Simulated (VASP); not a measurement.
# HfO2 with optB86b-vdW: from relaxation to properties, part 6 of 6

Wanted: the relaxed cell of HfO2 and its properties. The start is a computed cell from the Materials Project.

VASP 6.6.1; optB86b-vdW; plane waves and PAW (Hf_pv, O).

So far. Step 12 (Volume scan with optB86b-vdW (run 7)): The pressure falls from -9.30 to -13.31 GPa. The parabola predicted -13.19 GPa, +0.13 GPa off. Step 14 (Fit for optB86b-vdW): The fitted volume lies +0.11 % from the relaxed one. At a finite cutoff and mesh the minimum of the energy and the zero of the stress don't quite coincide, and the relaxation stops at a threshold. The relaxed cell has a, b, c = 5.234, 5.020, 5.046 Å (conventional setting).

## (15) Field gradients at the nuclei (optB86b-vdW)

This step: optB86b-vdW; plane waves and PAW (Hf_pv, O) (VASP 6.6.1).

Field gradients probe how far the charge around each nucleus departs from cubic symmetry; LASPH keeps the non-spherical terms inside the spheres.

Input file INCAR:

```
SYSTEM = HfO2
PREC = Accurate
ENCUT = 520
EDIFF = 1E-07
NELM = 100
ISMEAR = 0
SIGMA = 0.05
LREAL = .FALSE.
ALGO = Normal
GGA = MK
AGGAC = 0
LUSE_VDW = .TRUE.
PARAM1 = 0.1234
PARAM2 = 1
LASPH = .TRUE.
NBANDS = 56
LORBIT = 11
LWAVE = .FALSE.
LCHARG = .FALSE.
KPAR = 8
LEFG = .TRUE.
```

Input file POSCAR:

```
HfO2
1.0
    5.2344357016      0.0000000000      0.0000000000
    0.0000000000      5.0200378379      0.0000000000
    0.0000000000      0.0000000000      5.0461354710
Hf O
4 8
Direct
    0.0333159169      0.2678275176      0.2424384740
    0.4666840831      0.2678275176      0.7424384740
    0.5333159169      0.7321724824      0.2424384740
    0.9666840831      0.7321724824      0.7424384740
    0.3688506979      0.0728755055      0.3782331882
    0.1311493021      0.0728755055      0.8782331882
    0.7354006464      0.4586941776      0.4923283378
    0.7645993536      0.4586941776      0.9923283378
    0.2645993536      0.5413058224      0.9923283378
    0.2354006464      0.5413058224      0.4923283378
    0.8688506979      0.9271244945      0.3782331882
    0.6311493021      0.9271244945      0.8782331882
```

Input file KPOINTS:

```
Automatic mesh
0
Gamma
5 5 5
0 0 0
```

PAW data sets: Hf_pv and O (PBE family, release 64).

On the command line:

```
$ mpirun -np 8 vasp_std
```

Log:

```text
[... set-up lines as in an earlier step ...]
 entering main loop
       N       E                     dE             d eps       ncg     rms          rms(c)
[... 13 cycles as in an earlier step ...]
DAV:  14    -0.101183553845E+03   -0.14943E-06   -0.63892E-06  4024   0.144E-02    0.257E-02
DAV:  15    -0.101183554545E+03   -0.70036E-06   -0.13228E-06  3512   0.530E-03    0.960E-03
DAV:  16    -0.101183554489E+03    0.56664E-07   -0.18884E-07  2504   0.221E-03
ion   1
     0.0000000     0.2485284    -0.9792168    -1.0072720     0.2921877    -0.5116816
     0.0000654     0.2485284    -0.9792168    -1.0072720     0.2921877    -0.5116816
     0.0000901     0.2485284    -0.9792168    -1.0072720     0.2921878    -0.5116816
     0.0001241     0.2485284    -0.9792168    -1.0072720     0.2921878    -0.5116816
     0.0001709     0.2485285    -0.9792168    -1.0072720     0.2921878    -0.5116817

     0.0000000    -4.5808550   -46.4978076   -61.5014504    14.4215534   -18.7340580
     0.0000654    -4.5708353   -46.4635067   -61.4518793    14.4112642   -18.7242544
     0.0000901    -4.5658115   -46.4472342   -61.4280772    14.4064491   -18.7197895
     0.0001241    -4.5579975   -46.4224843   -61.3916925    14.3991678   -18.7131174
     0.0001709    -4.5458940   -46.3850096   -61.3363142    14.3882096   -18.7032021

ion   2
     0.0000000    -0.2485284    -0.9792168    -1.0072720    -0.2921877    -0.5116816
     0.0000654    -0.2485284    -0.9792168    -1.0072720    -0.2921877    -0.5116816
     0.0000901    -0.2485284    -0.9792168    -1.0072720    -0.2921878    -0.5116816
     0.0001241    -0.2485284    -0.9792168    -1.0072720    -0.2921878    -0.5116816
     0.0001709    -0.2485285    -0.9792168    -1.0072720    -0.2921878    -0.5116817

     0.0000000     4.5808550   -46.4978076   -61.5014504   -14.4215534   -18.7340580
     0.0000654     4.5708353   -46.4635067   -61.4518793   -14.4112642   -18.7242544
     0.0000901     4.5658115   -46.4472342   -61.4280772   -14.4064491   -18.7197895
     0.0001241     4.5579975   -46.4224843   -61.3916925   -14.3991678   -18.7131174
     0.0001709     4.5458940   -46.3850096   -61.3363142   -14.3882096   -18.7032021

ion   3
     0.0000000    -0.2485284     0.9792168    -1.0072720     0.2921877    -0.5116816
     0.0000654    -0.2485284     0.9792168    -1.0072720     0.2921877    -0.5116816
     0.0000901    -0.2485284     0.9792168    -1.0072720     0.2921878    -0.5116816
     0.0001241    -0.2485284     0.9792168    -1.0072720     0.2921878    -0.5116816
     0.0001709    -0.2485285     0.9792168    -1.0072720     0.2921878    -0.5116817

     0.0000000     4.5808550    46.4978076   -61.5014504    14.4215534   -18.7340580
     0.0000654     4.5708353    46.4635067   -61.4518793    14.4112642   -18.7242544
     0.0000901     4.5658115    46.4472342   -61.4280772    14.4064491   -18.7197895
     0.0001241     4.5579975    46.4224843   -61.3916925    14.3991678   -18.7131174
     0.0001709     4.5458940    46.3850096   -61.3363142    14.3882096   -18.7032021

ion   4
     0.0000000     0.2485284     0.9792168    -1.0072720    -0.2921877    -0.5116816
     0.0000654     0.2485284     0.9792168    -1.0072720    -0.2921877    -0.5116816
     0.0000901     0.2485284     0.9792168    -1.0072720    -0.2921878    -0.5116816
     0.0001241     0.2485284     0.9792168    -1.0072720    -0.2921878    -0.5116816
     0.0001709     0.2485285     0.9792168    -1.0072720    -0.2921878    -0.5116817

     0.0000000    -4.5808550    46.4978076   -61.5014504   -14.4215534   -18.7340580
     0.0000654    -4.5708353    46.4635067   -61.4518793   -14.4112642   -18.7242544
     0.0000901    -4.5658115    46.4472342   -61.4280772   -14.4064491   -18.7197895
     0.0001241    -4.5579975    46.4224843   -61.3916925   -14.3991678   -18.7131174
     0.0001709    -4.5458940    46.3850096   -61.3363142   -14.3882096   -18.7032021

ion   5
     0.0000000     2.1547901    -0.2149508    -5.8458913    -2.1973603    -0.5440213
     0.0000293     2.1547901    -0.2149508    -5.8458913    -2.1973603    -0.5440213
     0.0000403     2.1547901    -0.2149508    -5.8458912    -2.1973603    -0.5440213
     0.0000555     2.1547900    -0.2149507    -5.8458912    -2.1973602    -0.5440213
     0.0000765     2.1547900    -0.2149507    -5.8458910    -2.1973602    -0.5440213

     0.0000000     9.6101247    -3.2200286   -16.8043594    -7.9261735    -0.8934425
     0.0000293     9.6101219    -3.2200274   -16.8043552    -7.9261713    -0.8934423
     0.0000403     9.6101200    -3.2200267   -16.8043524    -7.9261699    -0.8934423
     0.0000555     9.6101168    -3.2200254   -16.8043477    -7.9261674    -0.8934421
     0.0000765     9.6101113    -3.2200232   -16.8043397    -7.9261632    -0.8934419

ion   6
     0.0000000    -2.1547901    -0.2149508    -5.8458913     2.1973603    -0.5440213
     0.0000293    -2.1547901    -0.2149508    -5.8458913     2.1973603    -0.5440213
     0.0000403    -2.1547901    -0.2149508    -5.8458912     2.1973603    -0.5440213
     0.0000555    -2.1547900    -0.2149507    -5.8458912     2.1973602    -0.5440213
     0.0000765    -2.1547900    -0.2149507    -5.8458910     2.1973602    -0.5440213

     0.0000000    -9.6101247    -3.2200286   -16.8043594     7.9261735    -0.8934425
     0.0000293    -9.6101219    -3.2200274   -16.8043552     7.9261713    -0.8934423
     0.0000403    -9.6101200    -3.2200267   -16.8043524     7.9261699    -0.8934423
     0.0000555    -9.6101168    -3.2200254   -16.8043477     7.9261674    -0.8934421
     0.0000765    -9.6101113    -3.2200232   -16.8043397     7.9261632    -0.8934419

ion   7
     0.0000000     4.9958505    -1.9689470     3.5765616     1.3385329     0.5654308
     0.0000293     4.9958505    -1.9689470     3.5765616     1.3385329     0.5654307
     0.0000403     4.9958505    -1.9689470     3.5765616     1.3385329     0.5654307
     0.0000555     4.9958504    -1.9689469     3.5765615     1.3385328     0.5654307
     0.0000765     4.9958503    -1.9689469     3.5765614     1.3385328     0.5654307

     0.0000000    14.6935063    -5.0238319    10.5397741     4.7710624     0.9196517
     0.0000293    14.6935027    -5.0238308    10.5397715     4.7710611     0.9196516
     0.0000403    14.6935002    -5.0238300    10.5397697     4.7710602     0.9196515
     0.0000555    14.6934960    -5.0238287    10.5397667     4.7710587     0.9196513
     0.0000765    14.6934890    -5.0238265    10.5397616     4.7710562     0.9196511

ion   8
     0.0000000    -4.9958505    -1.9689470     3.5765616    -1.3385329     0.5654308
     0.0000293    -4.9958505    -1.9689470     3.5765616    -1.3385329     0.5654307
     0.0000403    -4.9958505    -1.9689470     3.5765616    -1.3385329     0.5654307
     0.0000555    -4.9958504    -1.9689469     3.5765615    -1.3385328     0.5654307
     0.0000765    -4.9958503    -1.9689469     3.5765614    -1.3385328     0.5654307

     0.0000000   -14.6935063    -5.0238319    10.5397741    -4.7710624     0.9196517
     0.0000293   -14.6935027    -5.0238308    10.5397715    -4.7710611     0.9196516
     0.0000403   -14.6935002    -5.0238300    10.5397697    -4.7710602     0.9196515
     0.0000555   -14.6934960    -5.0238287    10.5397667    -4.7710587     0.9196513
     0.0000765   -14.6934890    -5.0238265    10.5397616    -4.7710562     0.9196511

ion   9
     0.0000000     4.9958505     1.9689470     3.5765616    -1.3385329     0.5654308
     0.0000293     4.9958505     1.9689470     3.5765616    -1.3385329     0.5654307
     0.0000403     4.9958505     1.9689470     3.5765616    -1.3385329     0.5654307
     0.0000555     4.9958504     1.9689469     3.5765615    -1.3385328     0.5654307
     0.0000765     4.9958503     1.9689469     3.5765614    -1.3385328     0.5654307

     0.0000000    14.6935063     5.0238319    10.5397741    -4.7710624     0.9196517
     0.0000293    14.6935027     5.0238308    10.5397715    -4.7710611     0.9196516
     0.0000403    14.6935002     5.0238300    10.5397697    -4.7710602     0.9196515
     0.0000555    14.6934960     5.0238287    10.5397667    -4.7710587     0.9196513
     0.0000765    14.6934890     5.0238265    10.5397616    -4.7710562     0.9196511

ion  10
     0.0000000    -4.9958505     1.9689470     3.5765616     1.3385329     0.5654308
     0.0000293    -4.9958505     1.9689470     3.5765616     1.3385329     0.5654307
     0.0000403    -4.9958505     1.9689470     3.5765616     1.3385329     0.5654307
     0.0000555    -4.9958504     1.9689469     3.5765615     1.3385328     0.5654307
     0.0000765    -4.9958503     1.9689469     3.5765614     1.3385328     0.5654307

     0.0000000   -14.6935063     5.0238319    10.5397741     4.7710624     0.9196517
     0.0000293   -14.6935027     5.0238308    10.5397715     4.7710611     0.9196516
     0.0000403   -14.6935002     5.0238300    10.5397697     4.7710602     0.9196515
     0.0000555   -14.6934960     5.0238287    10.5397667     4.7710587     0.9196513
     0.0000765   -14.6934890     5.0238265    10.5397616     4.7710562     0.9196511

ion  11
     0.0000000    -2.1547901     0.2149508    -5.8458913    -2.1973603    -0.5440213
     0.0000293    -2.1547901     0.2149508    -5.8458913    -2.1973603    -0.5440213
     0.0000403    -2.1547901     0.2149508    -5.8458912    -2.1973603    -0.5440213
     0.0000555    -2.1547900     0.2149507    -5.8458912    -2.1973602    -0.5440213
     0.0000765    -2.1547900     0.2149507    -5.8458910    -2.1973602    -0.5440213

     0.0000000    -9.6101247     3.2200286   -16.8043594    -7.9261735    -0.8934425
     0.0000293    -9.6101219     3.2200274   -16.8043552    -7.9261713    -0.8934423
     0.0000403    -9.6101200     3.2200267   -16.8043524    -7.9261699    -0.8934423
     0.0000555    -9.6101168     3.2200254   -16.8043477    -7.9261674    -0.8934421
     0.0000765    -9.6101113     3.2200232   -16.8043397    -7.9261632    -0.8934419

ion  12
     0.0000000     2.1547901     0.2149508    -5.8458913     2.1973603    -0.5440213
     0.0000293     2.1547901     0.2149508    -5.8458913     2.1973603    -0.5440213
     0.0000403     2.1547901     0.2149508    -5.8458912     2.1973603    -0.5440213
     0.0000555     2.1547900     0.2149507    -5.8458912     2.1973602    -0.5440213
     0.0000765     2.1547900     0.2149507    -5.8458910     2.1973602    -0.5440213

     0.0000000     9.6101247     3.2200286   -16.8043594     7.9261735    -0.8934425
     0.0000293     9.6101219     3.2200274   -16.8043552     7.9261713    -0.8934423
     0.0000403     9.6101200     3.2200267   -16.8043524     7.9261699    -0.8934423
     0.0000555     9.6101168     3.2200254   -16.8043477     7.9261674    -0.8934421
     0.0000765     9.6101113     3.2200232   -16.8043397     7.9261632    -0.8934419

   1 F= -.10118355E+03 E0= -.10118355E+03  d E =-.663530E-18
```

The job ended after 80 s (8 MPI ranks of Intel Xeon 6975P-C (Granite Rapids), shared host; peak memory 5.5 GiB).

Parts of OUTCAR (step 15):

```text
   NELECT =      88.0000    total number of electrons

 E-fermi :   3.7139

 k-point     1 :       0.0000    0.0000    0.0000
  band No.  band energies     occupation
    ...
     40       2.4738      2.00000
     41       2.7240      2.00000
     42       3.2231      2.00000
     43       3.3344      2.00000
     44       3.4246      2.00000
     45       8.3169      0.00000
     46       8.5687      0.00000
     47       8.6520      0.00000
     48       9.0931      0.00000
     49       9.2125      0.00000
    ...

Total vdW correction in eV:     14.6167203

  Total        0.0300251      0.0763114      0.0164542      0.0000000      0.0000000      0.0000000
  in kB        0.3627935      0.9220711      0.1988167      0.0000000      0.0000000      0.0000000
  external PRESSURE =       0.4945604 kB  Pullay stress =       0.0000000 kB

 POSITION                                       TOTAL-FORCE (eV/Angst)
 -----------------------------------------------------------------------------------
      0.17439      1.34450      1.22338        -0.002566      0.004934      0.002140
      2.44283      1.34450      3.74645         0.002566      0.004934      0.002140
      2.79161      3.67553      1.22338        -0.002566     -0.004934      0.002140
      5.06005      3.67553      3.74645         0.002566     -0.004934      0.002140
      1.93073      0.36584      1.90862         0.003093     -0.000905     -0.005110
      0.68649      0.36584      4.43168        -0.003093     -0.000905     -0.005110
      3.84941      2.30266      2.48436        -0.005051     -0.001463      0.002970
      4.00225      2.30266      5.00742         0.005051     -0.001463      0.002970
      1.38503      2.71738      5.00742         0.005051      0.001463      0.002970
      1.23219      2.71738      2.48436        -0.005051      0.001463      0.002970
      4.54794      4.65420      1.90862         0.003093      0.000905     -0.005110
      3.30371      4.65420      4.43168        -0.003093      0.000905     -0.005110
 -----------------------------------------------------------------------------------
    total drift:                               -0.000000      0.000000     -0.001687

  FREE ENERGIE OF THE ION-ELECTRON SYSTEM (eV)
  ---------------------------------------------------
  free  energy   TOTEN  =      -101.1835544887 eV

  energy  without entropy=     -101.1835544887  energy(sigma->0) =     -101.18355449

Total vdW correction in eV:     14.6166801

 Electric field gradients after diagonalization (V/A^2)
 (convention: |V_zz| > |V_xx| > |V_yy|)
----------------------------------------------------------------------
 ion       V_xx      V_yy      V_zz     asymmetry (V_yy - V_xx)/ V_zz
----------------------------------------------------------------------
   1     -76.307   -18.259    94.566       0.614
   2     -76.307   -18.259    94.566       0.614
   3     -76.307   -18.259    94.566       0.614
   4     -76.307   -18.259    94.566       0.614
   5      23.107     2.706   -25.814       0.790
   6      23.107     2.706   -25.814       0.790
   7     -14.554    -9.034    23.587       0.234
   8     -14.554    -9.034    23.587       0.234
   9     -14.554    -9.034    23.587       0.234
  10     -14.554    -9.034    23.587       0.234
  11      23.107     2.706   -25.814       0.790
  12      23.107     2.706   -25.814       0.790
----------------------------------------------------------------------

[... 10 parts as in an earlier step ...]

[... 7 further parts left out ...]
```

This step gave:

| Property | Result |
| --- | --- |
| SCF cycles | 16 |
| free energy (TOTEN) | -101.1836 eV |
| Fermi energy | 3.714 eV |
| pressure | 0.04946 GPa |
| gap on the k-mesh | 4.398 eV |
| least direct gap on the k-mesh | 4.663 eV |

Electric field gradients, by row:

| atom | Vxx (V/Å²) | Vyy (V/Å²) | Vzz (V/Å²) | asymmetry |
| --- | --- | --- | --- | --- |
| Hf1 | -76.31 | -18.26 | 94.57 | 0.614 |
| Hf2 | -76.31 | -18.26 | 94.57 | 0.614 |
| Hf3 | -76.31 | -18.26 | 94.57 | 0.614 |
| Hf4 | -76.31 | -18.26 | 94.57 | 0.614 |
| O5 | 23.11 | 2.706 | -25.81 | 0.79 |
| O6 | 23.11 | 2.706 | -25.81 | 0.79 |
| O7 | -14.55 | -9.034 | 23.59 | 0.234 |
| O8 | -14.55 | -9.034 | 23.59 | 0.234 |
| O9 | -14.55 | -9.034 | 23.59 | 0.234 |
| O10 | -14.55 | -9.034 | 23.59 | 0.234 |
| O11 | 23.11 | 2.706 | -25.81 | 0.79 |
| O12 | 23.11 | 2.706 | -25.81 | 0.79 |

The largest gradient, 94.57 V/Å², sits on Hf1 and like sites; times the quadrupole moment of a nucleus that has one, it gives the coupling that NMR and NQR see.

## (16) Summary of results

```
relaxed volume                                             : 11.05 Å³/atom
relaxed conventional cell a, b, c                          : 5.234, 5.020, 5.046 Å
space group after relaxing, within 0.02 Å                  : Pca2_1 (No. 29)
band gap                                                   : 4.40 eV, indirect (least direct gap of that run 4.57 eV)
gap among the points of the DOS mesh alone, an upper bound : 4.39 eV
bulk modulus from the fit                                  : 259 GPa
volume from the fit                                        : 11.1 Å³/atom
largest field gradient Vzz                                 : 94.57 V/Å² on Hf1
```

What this shows: With optB86b-vdW, HfO2 relaxes to 11.05 Å³/atom in space group Pca2_1 (held by the symmetry of the run), has an indirect gap of 4.40 eV and has a bulk modulus of 259 GPa at fixed shape and positions, an upper bound. Band structure (optB86b-vdW): On this path the gap is indirect, 4.46 eV, with the valence top at Γ and the conduction bottom between X and S. The least direct gap is 4.57 eV. Spin-orbit coupling is left out, and with elements this heavy it would split and shift bands near the edges, and it can change the kind of a small gap. No search among competing phases was made, and a listed structure need not be the one stable at ambient conditions. All values are for a static lattice at zero temperature.

[Lines on the potential files, build, host, timing and source positions are cut from VASP's logs without a mark.]

[Logs are printed without paths, hosts, clocks, repeated set-up lines and the standing remarks that a program may print on its own settings, such as how far it seeks lower states.]

[Hosts, paths, dates, database ids (printed as entryN), source tags and the programs' standing remarks are cut or masked in the printed files.]

[A measured line is paired with the nearest computed mode of its activity, which favours agreement.]

[In band tables of VASP the shares of atoms and orbitals are scaled to a sum of 1 inside the atoms' spheres.]
